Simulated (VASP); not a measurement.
# LaS2 (P4/nmm) in VASP: a series of runs

The runs below take LaS2 through single point, with LDA, PBEsol, BLYP+D3(BJ).

Everything below comes from runs of VASP 6.6.1. Logs are shortened: lines on timing, memory, paths and dates and some standing lists are left out, and cuts for length are marked.

## 1. The cell of the first run

It takes space group P4/nmm (No. 129, tetragonal). The conventional cell has a = 3.955 Å, b = 3.955 Å, c = 8.165 Å, α = 90.00°, β = 90.00°, γ = 90.00°. Within 3.8 Å of La (site symmetry 4mm) lie 9 S at 2.89 to 3.00 Å. S (site symmetry 4mm) has 5 La at 2.89 to 2.94 Å and 8 S at 3.56 to 3.58 Å within 3.8 Å. Within 3.7 Å of S (site symmetry -4m2) lie 8 S at 2.80 to 3.58 Å and 4 La at 3.00 Å.

## 2. Single point, LDA

Contents of INCAR:

```
SYSTEM = LaS2
PREC     = Accurate       ! precision mode
ENCUT    = 520            ! plane-wave cutoff, eV
EDIFF    = 1E-7           ! SCF threshold, eV
ISMEAR   = 1              ! smearing method
SIGMA    = 0.1            ! smearing width, eV
LREAL    = .False.        ! projectors in reciprocal space
LASPH    = .True.         ! aspherical terms in the spheres
NELM     = 100            ! most SCF steps
ALGO     = Normal         ! electronic algorithm
ISIF     = 2              ! what is computed and relaxed
LWAVE    = .False.        ! write WAVECAR
LCHARG   = .False.        ! write CHGCAR
NBANDS   = 32             ! bands
```

Contents of KPOINTS:

```
Automatic mesh
0
Gamma
  4 4 2
  0 0 0
```

Contents of POSCAR:

```
LaS2
1.0
    3.9554145811      0.0000000000      0.0000000000
    0.0000000000      3.9554145811      0.0000000000
    0.0000000000      0.0000000000      8.1645927812
La S
2 4
Direct
    0.0000000000      0.5000000000      0.7244280062
    0.5000000000      0.0000000000      0.2755719938
    0.0000000000      0.5000000000      0.3648305179
    0.5000000000      0.0000000000      0.6351694821
    0.0000000000      0.0000000000      0.0000000000
    0.5000000000      0.5000000000      0.0000000000
```

Potentials or basis: VASP PAW LDA potentials, release 64 (La, S).

Launch:

```sh
$ cat potpaw_LDA.64/La/POTCAR potpaw_LDA.64/S/POTCAR > POTCAR
$ mpirun -np 1 vasp_std > vasp.out
```

OUTCAR:

```text
SYSTEM = LaS2
   PREC = Accurate
   ENCUT = 520
   EDIFF = 1E-7
   ISMEAR = 1
   LREAL = .False.
   LASPH = .True.
   NELM = 100
   ISIF = 2

 ion  position               nearest neighbor table
   1  0.000  0.500  0.724-   4 2.89   4 2.89   4 2.89   4 2.89   3 2.94   5 3.00   6 3.00   6 3.00
                             5 3.00
   2  0.500  0.000  0.276-   3 2.89   3 2.89   3 2.89   3 2.89   4 2.94   6 3.00   6 3.00   5 3.00
                             5 3.00
   3  0.000  0.500  0.365-   2 2.89   2 2.89   2 2.89   2 2.89   1 2.94
   4  0.500  0.000  0.635-   1 2.89   1 2.89   1 2.89   1 2.89   2 2.94
   5  0.000  0.000  0.000-   1 3.00   2 3.00   1 3.00   2 3.00
   6  0.500  0.500  0.000-   1 3.00   2 3.00   2 3.00   1 3.00

  LATTYP: Found a simple tetragonal cell.
 ALAT       =     3.9554145811
 C/A-ratio  =     2.0641560104

  Lattice vectors:

 A1 = (   3.9554145811,   0.0000000000,   0.0000000000)
 A2 = (   0.0000000000,   3.9554145811,   0.0000000000)
 A3 = (   0.0000000000,   0.0000000000,   8.1645927812)

Analysis of symmetry for initial positions (statically):
=====================================================================
 Subroutine PRICEL returns:
 Original cell was already a primitive cell.

 Routine SETGRP: Setting up the symmetry group for a
 simple tetragonal supercell.

 Subroutine GETGRP returns: Found 16 space group operations
 (whereof  8 operations were pure point group operations)
 out of a pool of 16 trial point group operations.

The static configuration has the point symmetry D_2d.
 The point group associated with its full space group is D_4h.

Analysis of symmetry for dynamics (positions and initial velocities):
=====================================================================
 Subroutine PRICEL returns:
 Original cell was already a primitive cell.

 Routine SETGRP: Setting up the symmetry group for a
 simple tetragonal supercell.

 Subroutine GETGRP returns: Found 16 space group operations
 (whereof  8 operations were pure point group operations)
 out of a pool of 16 trial point group operations.

The dynamic configuration has the point symmetry D_2d.
 The point group associated with its full space group is D_4h.

 Subroutine INISYM returns: Found 16 space group operations
 (whereof  8 operations are pure point group operations),
 and found     1 'primitive' translations

----------------------------------------------------------------------------------------

                                     Primitive cell

  volume of cell :     127.7375

  direct lattice vectors                    reciprocal lattice vectors
     3.955414581  0.000000000  0.000000000     0.252817999  0.000000000  0.000000000
     0.000000000  3.955414581  0.000000000     0.000000000  0.252817999  0.000000000
     0.000000000  0.000000000  8.164592781     0.000000000  0.000000000  0.122480083

  length of vectors
     3.955414581  3.955414581  8.164592781     0.252817999  0.252817999  0.122480083

  position of ions in fractional coordinates (direct lattice)
     0.000000000  0.500000000  0.724428006
     0.500000000  0.000000000  0.275571994
     0.000000000  0.500000000  0.364830518
     0.500000000  0.000000000  0.635169482
     0.000000000  0.000000000  0.000000000
     0.500000000  0.500000000  0.000000000

  ion indices of the primitive-cell ions
   primitive index   ion index
                 1           1
                 2           2
                 3           3
                 4           4
                 5           5
                 6           6

----------------------------------------------------------------------------------------

 KPOINTS: Automatic mesh

Automatic generation of k-mesh.
 Grid dimensions read from file:
 generate k-points for:    4    4    2

 Generating k-lattice:

  Cartesian coordinates                     Fractional coordinates (reciprocal lattice)
     0.063204500  0.000000000  0.000000000     0.250000000  0.000000000  0.000000000
     0.000000000  0.063204500  0.000000000     0.000000000  0.250000000  0.000000000
     0.000000000  0.000000000  0.061240041     0.000000000  0.000000000  0.500000000

  Length of vectors
     0.063204500  0.063204500  0.061240041

  Shift w.r.t. Gamma in fractional coordinates (k-lattice)
     0.000000000  0.000000000  0.000000000

 Subroutine IBZKPT returns following result:
 ===========================================

 Found     12 irreducible k-points:

 Following reciprocal coordinates:
            Coordinates               Weight
  0.000000  0.000000  0.000000      1.000000
  0.250000  0.000000  0.000000      4.000000
  0.500000  0.000000  0.000000      2.000000
  0.250000  0.250000  0.000000      4.000000
  0.500000  0.250000  0.000000      4.000000
  0.500000  0.500000  0.000000      1.000000
  0.000000  0.000000  0.500000      1.000000
  0.250000  0.000000  0.500000      4.000000
  0.500000  0.000000  0.500000      2.000000
  0.250000  0.250000  0.500000      4.000000
  0.500000  0.250000  0.500000      4.000000
  0.500000  0.500000  0.500000      1.000000
   k-points           NKPTS =     12   k-points in BZ     NKDIM =     12   number of bands    NBANDS=     32
   number of dos      NEDOS =    301   number of ions     NIONS =      6
   total plane-waves  NPLWV =  57600
   dimension x,y,z NGX =    30 NGY =   30 NGZ =   64
   dimension x,y,z NGXF=    60 NGYF=   60 NGZF=  128
   ions per type =               2   4
   NGX,Y,Z   is equivalent  to a cutoff of  12.61, 12.61, 13.03 a.u.
   NGXF,Y,Z  is equivalent  to a cutoff of  25.22, 25.22, 26.06 a.u.
 SYSTEM =  LaS2
   PREC   = accura    normal or accurate (medium, high low for compatibility)
   ISTART =      0    job   : 0-new  1-cont  2-samecut
   ICHARG =      2    charge: 1-file 2-atom 10-const
   ISPIN  =      1    spin polarized calculation?
   LNONCOLLINEAR =      F non collinear calculations
   LSORBIT =      F    spin-orbit coupling
   LASPH  =      T    aspherical Exc in radial PAW
   ENCUT  =  520.0 eV  38.22 Ry    6.18 a.u.   7.35  7.35 15.18*2*pi/ulx,y,z
   NELM   =    100;   NELMIN=  2; NELMDL= -5     # of ELM steps
   EDIFF  = 0.1E-06   stopping-criterion for ELM
   LREAL  =      F    real-space projection
   EDIFFG = 0.1E-05   stopping-criterion for IOM
   NSW    =      0    number of steps for IOM
   IBRION =     -1    ionic relax: 0-MD 1-quasi-New 2-CG
   NFREE  =      0    steps in history (QN), initial steepest desc. (CG)
   ISIF   =      2    stress and relaxation
   ISYM   =      2    0-nonsym 1-usesym 2-fastsym
   POTIM  = 0.5000    time-step for ionic-motion
   TEBEG  =    0.0;   TEEND  =   0.0 temperature during run
   PSTRESS=    0.0 pullay stress
   NELECT =      46.0000    total number of electrons
   NUPDOWN=      -1.0000    fix difference up-down
   EMIN   =  10.00;   EMAX   =-10.00  energy-range for DOS
   EFERMI =   0.00;   METHOD = LEGACY
   ISMEAR =     1;   SIGMA  =   0.10  broadening in eV -4-tet -1-fermi 0-gaus
   EFERMI_NEDOS =   21; number of points for ismear=-14 and -15
   IALGO  =     38    algorithm
   IMIX   =      4    mixing-type and parameters
     AMIX     =   0.40;   BMIX     =  1.00
     AMIX_MAG =   1.60;   BMIX_MAG =  1.00
  volume/ion in A,a.u.               =      21.29       143.67
  Fermi-wavevector in a.u.,A,eV,Ry     =   1.164719  2.201000 18.457268  1.356571
  Thomas-Fermi vector in A             =   2.301254
   LORBIT       =      0    0 simple, 1 ext, 2 COOP (PROOUT), +10 PAW based schemes
   GGA     = CA    functional components
   LHFCALC =     F    Hartree Fock is set to
   AEXX    =    0.0000 exact exchange contribution
   IVDW    =     0    specifies the selected vdW correction
   LEPSILON=     F    determine dielectric tensor
   LRPA    =     F    only Hartree local field effects (RPA)
 non-spin polarized calculation
 Methfessel and Paxton  Order N= 1 SIGMA  =   0.10
  energy-cutoff  :      520.00
  volume of cell :      127.74
 maximum number of plane-waves:      3487
 NGX is ok and might be reduce to    30
   NGX = 15   NGY = 15   NGZ = 31

 number of electron      46.0000005 magnetization

 Free energy of the ion-electron system (eV)
  ---------------------------------------------------
  ext. energy  EPLUGINS =         0.00000000
  ---------------------------------------------------
  free energy    TOTEN  =       -41.13898170 eV

  energy without entropy =      -41.14054058  energy(sigma->0) =      -41.13950133

 E-fermi :   7.5714     XC(G=0): -10.7044

 val. band max:        7.4886208159   @ k =   0.2500   0.0000   0.5000
 cond. band min:       7.6743729854   @ k =   0.0000   0.0000   0.0000
 fundamental gap:      0.1857521695
 Fermi energy:         7.5714082598

 k-point     1 :       0.0000    0.0000    0.0000
  band No.  band energies     occupation
      1     -24.1346      2.00000
      2     -24.1133      2.00000
      3      -8.9189      2.00000
      4      -7.9906      2.00000
      5      -7.8415      2.00000
      6      -7.8415      2.00000
[... 24 lines left out ...]
     31      10.3180      0.00000
     32      10.3739      0.00000

 k-point     2 :       0.2500    0.0000    0.0000
  band No.  band energies     occupation
      1     -24.1083      2.00000
      2     -24.0931      2.00000
      3      -8.6826      2.00000
      4      -8.3947      2.00000
      5      -8.3845      2.00000
      6      -7.9962      2.00000
[... 24 lines left out ...]
     31      10.4060      0.00000
     32      10.5526      0.00000
[... 313 lines left out ...]
     31      10.4512      0.00000
     32      10.4637      0.00000

 k-point    12 :       0.5000    0.5000    0.5000
  band No.  band energies     occupation
      1     -24.0348      2.00000
      2     -24.0348      2.00000
      3      -8.4481      2.00000
      4      -8.4481      2.00000
      5      -8.3809      2.00000
      6      -8.3809      2.00000
[... 24 lines left out ...]
     31      10.4152      0.00000
     32      10.4153      0.00000

------------------------ aborting loop because EDIFF is reached ----------------------------------------

  FORCE on cell =-STRESS in cart. coord.  units (eV):
  Direction    XX          YY          ZZ          XY          YZ          ZX
  --------------------------------------------------------------------------------------
  -------------------------------------------------------------------------------------
  Total       -0.0486420     -0.0486420     -0.0609848      0.0000000      0.0000000      0.0000000
  in kB       -0.6101034     -0.6101034     -0.7649154      0.0000000      0.0000000      0.0000000
  external PRESSURE =      -0.6617074 kB  Pullay stress =       0.0000000 kB

 VOLUME and BASIS-vectors are now :
 -----------------------------------------------------------------------------
  energy-cutoff  :      520.00
  volume of cell :      127.74
      direct lattice vectors                 reciprocal lattice vectors
     3.955414581  0.000000000  0.000000000     0.252817999  0.000000000  0.000000000
     0.000000000  3.955414581  0.000000000     0.000000000  0.252817999  0.000000000
     0.000000000  0.000000000  8.164592781     0.000000000  0.000000000  0.122480083

 POSITION                                       TOTAL-FORCE (eV/Angst)
 -----------------------------------------------------------------------------------
      0.00000      1.97771      5.91466        -0.000000     -0.000000      0.004869
      1.97771      0.00000      2.24993        -0.000000     -0.000000     -0.004869
      0.00000      1.97771      2.97869        -0.000000     -0.000000     -0.001512
      1.97771      0.00000      5.18590         0.000000      0.000000      0.001512
      0.00000      0.00000      0.00000        -0.000000      0.000000      0.000000
      1.97771      1.97771      0.00000         0.000000     -0.000000      0.000000
 -----------------------------------------------------------------------------------
    total drift:                                0.000000      0.000000     -0.000000

  FREE ENERGIE OF THE ION-ELECTRON SYSTEM (eV)
  ---------------------------------------------------
  free  energy   TOTEN  =       -41.1389816978 eV

  energy  without entropy=      -41.1405405833  energy(sigma->0) =      -41.13950133
```

Wall time 66 s (1 thread of Intel Xeon 6975P-C, shared host); peak memory 0.21 GiB.

Results:

| Quantity | Value |
| --- | --- |
| Free energy | -41.1390 eV |
| Pressure | -0.1 GPa |
| Largest force | 0.005 eV/Å |
| Band gap on the k mesh | zero (band 23 reaches 9.52 eV, above the bottom of band 24 at 5.91 eV) |

Forces in eV/Å, atoms in the order of the input:
```
La   0.000  0.000  0.005
La   0.000  0.000 -0.005
S    0.000  0.000 -0.002
S    0.000  0.000  0.002
S    0.000  0.000  0.000
S    0.000  0.000  0.000
```

Levels at points of the mesh, in eV from the Fermi level:
| k point | band 20 | band 21 | band 22 | band 23 | band 24 | band 25 |
| --- | --- | --- | --- | --- | --- | --- |
| (0.00, 0.00, 0.00) | -1.22 | -1.22 | -0.35 | 0.10 | 1.01 | 1.01 |
| (0.50, 0.00, 0.00) | -2.36 | -2.18 | -2.18 | -1.66 | -1.66 | 2.50 |
| (0.50, 0.50, 0.00) | -2.47 | -1.36 | -1.36 | 1.95 | 1.95 | 2.41 |
| (0.00, 0.00, 0.50) | -1.55 | -1.14 | -1.14 | 0.74 | 1.02 | 1.02 |
| (0.50, 0.00, 0.50) | -2.26 | -2.18 | -2.18 | -1.18 | -1.18 | 2.51 |
| (0.50, 0.50, 0.50) | -1.92 | -1.37 | -1.37 | 1.95 | 1.95 | 2.51 |

Caveat: the k points lie up to 0.40 Å⁻¹ apart; spin-orbit coupling is left out, which moves the levels of the heavy elements.

(Part 1 of 2 ends here.)
